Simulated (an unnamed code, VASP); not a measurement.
# Cross-check of TaAs between VASP and the unnamed code

One calculation is typed for both programs; each brings its own data sets and cutoff. How far apart do they land? The cell is taken from a series of VASP runs on this material, whose earlier steps may have relaxed, scaled or displaced it; both programs get it as it stands.

Program: the unnamed code. Level of theory: plane waves, with VASP 6.6.1 beside it; single point at r2SCAN and electric field gradients at r2SCAN. Results are calculated unless marked as measured.

**1. The structure**

It takes space group I4_1md (No. 109, tetragonal). The conventional cell has a = 3.443 Å, b = 3.443 Å, c = 11.731 Å, α = 90.00°, β = 90.00°, γ = 90.00°. Nearest to Ta lie 6 As at 2.61 to 2.62 Å. Nearest to As lie 6 Ta at 2.61 to 2.62 Å. Farther neighbours are not listed.

**2. The unnamed code: single point, r2SCAN**

The unnamed code runs on its default PAW (the set named soft_2) files.

With cell and atoms fixed, the geometry can't cause a difference; cores, projectors, grids and the points listed under the comparison can.

Input file input.yaml:

```yaml
crystal:
  lattice:
    - [-1.7216690519, 1.7216690519, 5.8653217915]
    - [1.7216690519, -1.7216690519, 5.8653217915]
    - [1.7216690519, 1.7216690519, -5.8653217915]
  atoms:
    - { symbol: Ta, position: [0.4999798147, 0.9999798147, 0.5] }
    - { symbol: Ta, position: [0.7499798147, 0.7499798147, 0.0] }
    - { symbol: As, position: [0.0826196053, 0.5826196053, 0.5] }
    - { symbol: As, position: [0.3326196053, 0.3326196053, 0.0] }
hamiltonian:
  xc: r2scan
  pseudopotentials: { kind: paw }
kpoints:
  mp_grid: { grid: [11, 11, 11] }
scf:
  occupations: { method: gaussian, width: 0.05 }
  n_extra_bands: 5
output:
  forces: true
  stress: true
  eigenvalues: true
  write_density: true
  write_potential: true
  elf: true
  volumetric_format: npy
```

Launch:

```bash
$ dft run input.yaml --threads 2 --pin off --max-ram 4608MiB --backend cpu --events-out ev --progress --plain --runs-dir out
```

Numbers of over 12 decimals in the logs are rounded to 6 here.

The log of the run:

```text
basis.fft_grid_basis auto: the FFT boxes are laid along the combinations [[1, -1, 0], [0, 1, 0], [1, 0, 1]] of the cell's own vectors, 4.870, 6.351 and 3.443 Å long. The dense box has 36×48×27 points. Along the cell's own vectors, as sized, it would have 48×48×48, 2.37 times as many. Of the 8 symmetry operations that the crystal satisfies within crystal.symmetry.tolerance (time reversal apart; of a slab, those that k [...]
scf.n_extra_bands = 5 over 28 filled bands (N_el = 56.0): the run solves 33 bands
Engine: dft, x86_64-unknown-linux-gnu
Pseudopotentials: kind: paw
Pseudopotential: Ta, paw, valence charge 13, recommended cutoff 500 eV (meta_gga), Ta.paw
Pseudopotential: As, paw, valence charge 15, recommended cutoff 500 eV (meta_gga), As.paw
Functional definition: r2SCAN
  parameter k0 = 0.174
  parameter k1 = 0.065
  parameter a1 = 4.9479
  exchange = r2scan_x(k0 = k0, k1 = k1, a1 = a1)
  correlation = r2scan_c
Crystal: 4 atoms, lattice volume = 69.543 Å³
Basis set: ecut = 500 eV, 1753 PW (Γ), FFT grids on a1−a2, a2, a1+a3, exchange–correlation on 144×192×108 points (64 copies of the dense FFT grid, shifted against one another)
Bands: 33, of which v1, the nominal top of the filled ones, is band 28 counted from 1 (27 counted from 0)
Symmetry: 8 space group operations
Space group: I41md (ITA 109), of the structure as read, at distance tolerance 4.1e-5 Å
k-points: 126 of 1331 (time reversal used)
Non-local potential: Ta, projectors of the file, l = 0: 3, l = 1: 2, l = 2: 2, l = 3: 1
Non-local potential: As, projectors of the file, l = 0: 2, l = 1: 2, l = 2: 3, l = 3: 1
PAW form: soft (Blöchl's): semilocal exchange-correlation on the pseudo side does not see the compensation charge
PAW frozen core: Ta, regenerated for the run's functional (the file was generated under x = pbe(κ = 0.804, μ = 0.219515), c = pbe(β = 0.066725))
PAW frozen core: As, regenerated for the run's functional (the file was generated under x = pbe(κ = 0.804, μ = 0.219515), c = pbe(β = 0.066725))
PAW one-centre angular grid: Ta, 590 points (default); XC on 160 Gauss nodes
PAW one-centre angular grid: As, 590 points (default); XC on 160 Gauss nodes
Initial density: superposition of atomic densities (neutral atoms: chi_scale 0, normalization atom), corrected by the library's trained network
Initial wavefunctions: pseudopotential atomic-orbital guess
Functional: x = r2scan, c = r2scan; τ floored in thin density (d = 2e-4 eV/Å³)
SCF iter   1: F=—  HF=-29620.241955 eV  |F-HF|=—  |Δ(HF+E_count)|=         —  Δρ=8.97e-3  dr2=6.00e-2  dr2_τ=3.50e-2  ethr=1.77e-3  ⟨swp⟩=6.1  Hψ=16750  notcnv=0
preconditioner: auto → Kerker (q_TF=auto, 2.632 Å⁻¹)  [metal: Δε(μ)=0.037 eV  Ē_g=7.722 eV  σ=0.050 eV  W_gap=0.40  n_scr=24 (ndim 8)  ℏωp=19.9 eV  f_vac=0.000  D(μ)=0.53/eV (n_scr^D=2)]
SCF iter   2: F=—  HF=-29620.334195 eV  |F-HF|=—  |Δ(HF+E_count)|=   9.22e-2  Δρ=5.83e-3  dr2=2.11e-2  dr2_τ=1.22e-3  ethr=1.07e-4  ⟨swp⟩=2.0  Hψ=8958  notcnv=0  defer=114
SCF iter   3: F=—  HF=-29620.338598 eV  |F-HF|=—  |Δ(HF+E_count)|=   4.40e-3  Δρ=2.36e-3  dr2=3.45e-3  dr2_τ=1.65e-4  ethr=3.77e-5  ⟨swp⟩=2.0  Hψ=5540  notcnv=0  defer=114
SCF iter   4: F=—  HF=-29620.339497 eV  |F-HF|=—  |Δ(HF+E_count)|=   8.99e-4  Δρ=5.18e-4  dr2=1.94e-4  dr2_τ=1.33e-5  ethr=6.15e-6  ⟨swp⟩=2.8  Hψ=7018  notcnv=0  defer=114
SCF iter   5: F=—  HF=-29620.339554 eV  |F-HF|=—  |Δ(HF+E_count)|=   5.73e-5  Δρ=1.64e-4  dr2=2.16e-5  dr2_τ=9.50e-7  ethr=3.46e-7  ⟨swp⟩=2.1  Hψ=5417  notcnv=0  defer=114
SCF iter   6: F=—  HF=-29620.339571 eV  |F-HF|=—  |Δ(HF+E_count)|=   1.65e-5  Δρ=4.31e-5  dr2=1.55e-6  dr2_τ=2.67e-8  ethr=3.85e-8  ⟨swp⟩=2.0  Hψ=5322  notcnv=0  defer=114
SCF iter   7: F=-29620.339572 eV  HF=-29620.339572 eV  |F-HF|=4.22e-8  |Δ(HF+E_count)|=   8.92e-7  Δρ=1.12e-5  dr2=9.15e-8  dr2_τ=3.30e-9  ethr=1.79e-10  ⟨swp⟩=11.7  Hψ=30722  notcnv=0
SCF 1 converged in 7 iterations: F = -29620.339572 eV  dr2 = 9.15e-8
  greatest PAW one-centre occupation: 0.999 electrons in one spin orbital (limit 2), on the As atom at site 3 (counted from 0), in its partial waves of l = 2
SCF converged after 7 iterations
Free energy (F): -29620.339572 eV
Harris-Foulkes:  -29620.339572 eV  (|F-HF|=4.22e-8)
Internal energy: -29620.338867 eV  (E = F + TS)
E sigma→0 (E₀):  -29620.339219 eV
Entropy (-TS):   -0.000705 eV (-0.176 meV/atom)
Fermi energy:    17.027690 eV
--- Per-component energies (eV) ---
  E_band       = -599.488106
  E_kinetic    = 945.437829
  E_local      = -4048.775366  (includes V_loc(G=0)·N_el)
  E_nonlocal   = -1310.032121
  E_hartree    = 2101.972716
  E_xc         = -560.407120
  E_vxc        = -616.999468  (∫ρ·V_xc dr)
  E_paw        = -20543.275369  (= ΣΔE_a)
  E_vpaw       = 195.863125  (= ΣTr[D̂ρ^β])
  E_aug_tail   = 0.000156  (compensation charges beyond the density's cutoff)
  E_vtau       = 31.078571  (kinetic-family band-sum trace: ∫τ·v_τ [+ j·A + Jᵃ·Aᵃ] dr)
  E_ewald      = -6200.832215
  E_core_change = -4.427376  (= ΣΔE_core)
  E_smearing   = -0.000705  (= −TS)
  E_closure    = -0.000000  (closes the sum)
  Σ components = -29620.339572   (vs F -29620.339572, Δ=0.00e0)
--- Forces (eV/Å), atoms counted from 1 ---
  atom   1  Ta     0.00000000    -0.00000000     0.00456629
  atom   2  Ta    -0.00000000     0.00000000     0.00456629
  atom   3  As    -0.00000000     0.00000000    -0.00458925
  atom   4  As     0.00000000     0.00000000    -0.00458925
  max |Σ_I F_I| component: 4.59e-5 eV/Å
--- Stress (GPa, compression-positive) ---
       -0.409883       0.000000       0.000000
        0.000000      -0.409883      -0.000000
        0.000000      -0.000000      -0.408692
  P = ⅓ Tr σ = -0.4095 GPa (-4.095 kbar)
--- Band table (eV; the first three rows and the last of 126) ---
  k-point 0: bands = [... 24 lower, 14.5677, 14.9754, 15.2226, 15.2226, 17.9880, 18.6838, 19.5113, 20.2217, ... 1 higher]
  k-point 1: bands = [... 24 lower, 14.1620, 14.7701, 15.4686, 15.6606, 17.6232, 18.2016, 19.7017, 19.8037, ... 1 higher]
  k-point 2: bands = [... 24 lower, 13.5585, 15.0531, 15.9526, 16.1458, 17.3192, 17.4500, 19.2351, 20.1351, ... 1 higher]
  k-point 125: bands = [... 24 lower, 13.9720, 14.4933, 15.5576, 16.1588, 17.9968, 18.7696, 19.1301, 19.4770, ... 1 higher]
```

Wall time 20 s (2 threads of Intel Xeon Platinum 8559C (Emerald Rapids), shared host); peak memory 0.71 GiB; 40 s of CPU time.

The column dr2 measures how far the density is from self-consistency, as an energy; F and HF (Harris–Foulkes) agree once it is small.

The run ends at a pressure of -0.41 GPa, with forces up to 0.0046 eV/Å.

**3. VASP: single point, r2SCAN**

The same cell, functional, mesh and smearing now go to VASP, with its own data sets and cutoff.

Lines of VASP's logs that name or quote its potential files are left out.

Input file INCAR:

```
SYSTEM = TaAs
PREC = Accurate
ENCUT = 400
EDIFF = 1E-06
NELM = 100
ISMEAR = 0
SIGMA = 0.05
LREAL = .FALSE.
ALGO = Normal
METAGGA = R2SCAN
LASPH = .TRUE.
NBANDS = 22
LORBIT = 11
LWAVE = .FALSE.
LCHARG = .TRUE.
ISIF = 2
LELF = .TRUE.
LVHAR = .TRUE.
```

Input file POSCAR:

```
TaAs
1.0
   -1.7216690519      1.7216690519      5.8653217915
    1.7216690519     -1.7216690519      5.8653217915
    1.7216690519      1.7216690519     -5.8653217915
Ta As
2 2
Direct
    0.4999798147      0.9999798147      0.5000000000
    0.7499798147      0.7499798147      0.0000000000
    0.0826196053      0.5826196053      0.5000000000
    0.3326196053      0.3326196053      0.0000000000
```

Input file KPOINTS:

```
Automatic mesh
0
Gamma
11 11 11
0 0 0
```

The projector-augmented-wave data sets are Ta_pv and As (PBE family, release 64).

Launch:

```bash
$ mpirun -np 4 vasp_std
```

The log of the run:

```text
[banner, memory and clock lines left out]
running    4 mpi-ranks, on    1 nodes
 distrk:  each k-point on    4 cores,    1 groups
 distr:  one band on    1 cores,    4 groups

 POSCAR found type information on POSCAR TaAs
 POSCAR found :  2 types and       4 ions
|                                                                             |
|               ----> ADVICE to this user running VASP <----                  |
|                                                                             |
|     You enforced a specific xc type in the INCAR file but a different       |
|     [... a line on the potential file left out ...]
|     I HOPE YOU KNOW WHAT YOU ARE DOING!                                     |
|                                                                             |

 LDA part: xc-table for (None), standard interpolation
|                                                                             |
|           W    W    AA    RRRRR   N    N  II  N    N   GGGG   !!!           |
|           W    W   A  A   R    R  NN   N  II  NN   N  G    G  !!!           |
|           W    W  A    A  R    R  N N  N  II  N N  N  G       !!!           |
|           W WW W  AAAAAA  RRRRR   N  N N  II  N  N N  G  GGG   !            |
|           WW  WW  A    A  R   R   N   NN  II  N   NN  G    G                |
|           W    W  A    A  R    R  N    N  II  N    N   GGGG   !!!           |
|                                                                             |
|     The number of bands has been changed from the values supplied in        |
|     The orbitals not found in the WAVECAR file will be initialized with     |
|     random numbers, which is usually adequate. For correlated               |
|     calculations, however, you should redo the groundstate calculation.     |
|     I found NBANDS = 22. Now, NBANDS = 24.                                  |
|                                                                             |

 POSCAR, INCAR and KPOINTS ok, starting setup
 FFT: planning ... GRIDC
 FFT: planning ... GRID_SOFT
 FFT: planning ... GRID
 WAVECAR not read
 entering main loop
       N       E                     dE             d eps       ncg     rms          rms(c)
DAV:   1     0.117889278721E+03    0.11789E+03   -0.14826E+04  6072   0.109E+03
DAV:   2    -0.129026088310E+03   -0.24692E+03   -0.23581E+03  7128   0.322E+02
DAV:   3    -0.137632022643E+03   -0.86059E+01   -0.84331E+01  7928   0.571E+01
DAV:   4    -0.137742183841E+03   -0.11016E+00   -0.11007E+00  6920   0.650E+00
DAV:   5    -0.137743749039E+03   -0.15652E-02   -0.15648E-02  7960   0.678E-01    0.222E+01
DAV:   6    -0.129026788376E+03    0.87170E+01   -0.53656E+00  7248   0.180E+01    0.852E+00
DAV:   7    -0.129068836457E+03   -0.42048E-01   -0.41862E-01  8160   0.452E+00    0.311E+00
DAV:   8    -0.129083326710E+03   -0.14490E-01   -0.57598E-02  6656   0.152E+00    0.788E-01
DAV:   9    -0.129082205114E+03    0.11216E-02   -0.33415E-03  7560   0.338E-01    0.258E-01
DAV:  10    -0.129082815505E+03   -0.61039E-03   -0.96425E-04  7416   0.202E-01    0.425E-02
DAV:  11    -0.129082797486E+03    0.18019E-04   -0.12443E-04  7472   0.684E-02    0.145E-02
DAV:  12    -0.129082796137E+03    0.13493E-05   -0.78640E-06  7512   0.191E-02    0.120E-02
DAV:  13    -0.129082795572E+03    0.56524E-06   -0.74367E-07  4648   0.484E-03
   1 F= -.12908280E+03 E0= -.12908244E+03  d E =-.705552E-03
```

OUTCAR, selected parts (step 3):

```text
ion  position               nearest neighbor table
   1  0.500  1.000  0.500-   4 2.61   4 2.61   3 2.62   3 2.62   3 2.62   3 2.62   2 3.40   2 3.40
                             2 3.40   2 3.40
   2  0.750  0.750  0.000-   3 2.61   3 2.61   4 2.62   4 2.62   4 2.62   4 2.62   1 3.40   1 3.40
                             1 3.40   1 3.40
   3  0.083  0.583  0.500-   2 2.61   2 2.61   1 2.62   1 2.62   1 2.62   1 2.62
   4  0.333  0.333  0.000-   1 2.61   1 2.61   2 2.62   2 2.62   2 2.62   2 2.62

  LATTYP: Found a body centered tetragonal cell.
 ALAT       =     3.4433381038
 C/A-ratio  =     3.4067649558

 Subroutine GETGRP returns: Found  8 space group operations
 (whereof  4 operations were pure point group operations)

The static configuration has the point symmetry C_2v.
 The point group associated with its full space group is C_4v.

 Found    126 irreducible k-points:

   k-points           NKPTS =    126   k-points in BZ     NKDIM =    126   number of bands    NBANDS=     24

   dimension x,y,z NGX =    42 NGY =   42 NGZ =   42
   dimension x,y,z NGXF=    84 NGYF=   84 NGZF=   84

   ENCUT  =  400.0 eV  29.40 Ry    5.42 a.u.  10.36 10.36 10.36*2*pi/ulx,y,z

   NELECT =      32.0000    total number of electrons

 k-points in reciprocal lattice and weights: Automatic mesh
   0.00000000  0.00000000  0.00000000       0.001
   0.09090909  0.00000000  0.00000000       0.006
   0.18181818  0.00000000  0.00000000       0.006
   0.27272727  0.00000000  0.00000000       0.006
   0.36363636 -0.00000000  0.00000000       0.006
   0.45454545  0.00000000  0.00000000       0.006
   0.09090909  0.09090909  0.00000000       0.006
   0.18181818  0.09090909  0.00000000       0.012
   0.27272727  0.09090909  0.00000000       0.012
[...]
-0.45454545  0.45454545  0.45454545       0.003
  -0.45454545 -0.45454545  0.45454545       0.002

 average (electrostatic) potential at core
       1 -42.0584       2 -42.0584       3 -52.3338       4 -52.3338

 E-fermi :   6.9341

 k-point     1 :       0.0000    0.0000    0.0000
  band No.  band energies     occupation
    ...
     12       4.2575      2.00000
     13       4.4742      2.00000
     14       4.8821      2.00000
     15       5.1366      2.00000
     16       5.1366      2.00000
     17       7.8852      0.00000
     18       8.5805      0.00000
     19       9.4163      0.00000
     20      10.1354      0.00000
     21      10.1354      0.00000
    ...

 k-point     2 :       0.0909    0.0000    0.0000
  band No.  band energies     occupation
    ...
     12       4.1717      2.00000
     13       4.4824      2.00000
     14       4.7708      2.00000
     15       5.1002      2.00000
     16       5.4154      2.00000
     17       7.7241      0.00000
     18       8.3809      0.00000
     19       9.3820      0.00000
     20       9.7886      0.00000
     21      10.4297      0.00000
    ...

 k-point     3 :       0.1818    0.0000    0.0000
  band No.  band energies     occupation
    ...
     12       3.9617      2.00000
     13       4.6411      2.00000
     14       4.9343      2.00000
     15       4.9496      2.00000
     16       5.8296      2.00000
     17       7.4726      0.00000
     18       8.1457      0.00000
     19       8.8021      0.00000
     20       9.5498      0.00000
     21      10.0938      0.00000
    ...

  Total        0.0286252      0.0286252     -0.0120194      0.0000000      0.0000000      0.0000000
  in kB        0.6594890      0.6594890     -0.2769118      0.0000000      0.0000000      0.0000000
  external PRESSURE =       0.3473554 kB  Pullay stress =       0.0000000 kB

  energy-cutoff  :      400.00
  volume of cell :       69.54
      direct lattice vectors                 reciprocal lattice vectors
    -1.721669052  1.721669052  5.865321792     0.000000000  0.290415861  0.085246815
     1.721669052 -1.721669052  5.865321792     0.290415861  0.000000000  0.085246815
     1.721669052  1.721669052 -5.865321792     0.290415861  0.290415861  0.000000000

 POSITION                                       TOTAL-FORCE (eV/Angst)
 -----------------------------------------------------------------------------------
      1.72167     -0.00000      5.86509        -0.000000     -0.000000      0.004783
      0.00000      0.00000      8.79775         0.000000      0.000000      0.004783
      1.72167      0.00000      0.96918        -0.000000      0.000000     -0.004783
      0.00000      0.00000      3.90184         0.000000     -0.000000     -0.004783
 -----------------------------------------------------------------------------------
    total drift:                               -0.000001     -0.000001      0.000319

  FREE ENERGIE OF THE ION-ELECTRON SYSTEM (eV)
  ---------------------------------------------------
  free  energy   TOTEN  =      -129.0827955716 eV

  energy  without entropy=     -129.0820900195  energy(sigma->0) =     -129.08244280

 total charge
# of ion       s       p       d       tot
------------------------------------------
    1        0.282   6.165   2.386   8.833
    2        0.282   6.165   2.386   8.833
    3        1.191   1.723   0.085   2.999
    4        1.191   1.723   0.085   2.999
--------------------------------------------------
tot          2.947  15.777   4.941  23.665

[... 3 further parts left out ...]
```

The run ends at a pressure of 0.03 GPa, with forces up to 0.0048 eV/Å.

**4. Comparison**

Known differences besides the potentials themselves: VASP keeps PBE cores, the unnamed code makes them for the functional; the data sets hold 56 valence electrons in the unnamed code (default PAW (the set named soft_2) files) and 32 in VASP; the cutoff is 500 eV in the unnamed code and 400 eV in VASP. Total energies have different zeros and are not compared.

Compared:

```
      quantity  unnamed  VASP  difference
pressure (GPa)   -0.41  0.03       -0.44
```

(Part 1 of 2 ends here.)

[Lines on the potential files, build, host, timing and source positions are cut from VASP's logs without a mark.]

[Logs are printed without paths, hosts, clocks, repeated set-up lines and the standing remarks that a program may print on its own settings, such as how far it seeks lower states.]

[Hosts, paths, dates, database ids (printed as entryN), source tags and the programs' standing remarks are cut or masked in the printed files.]
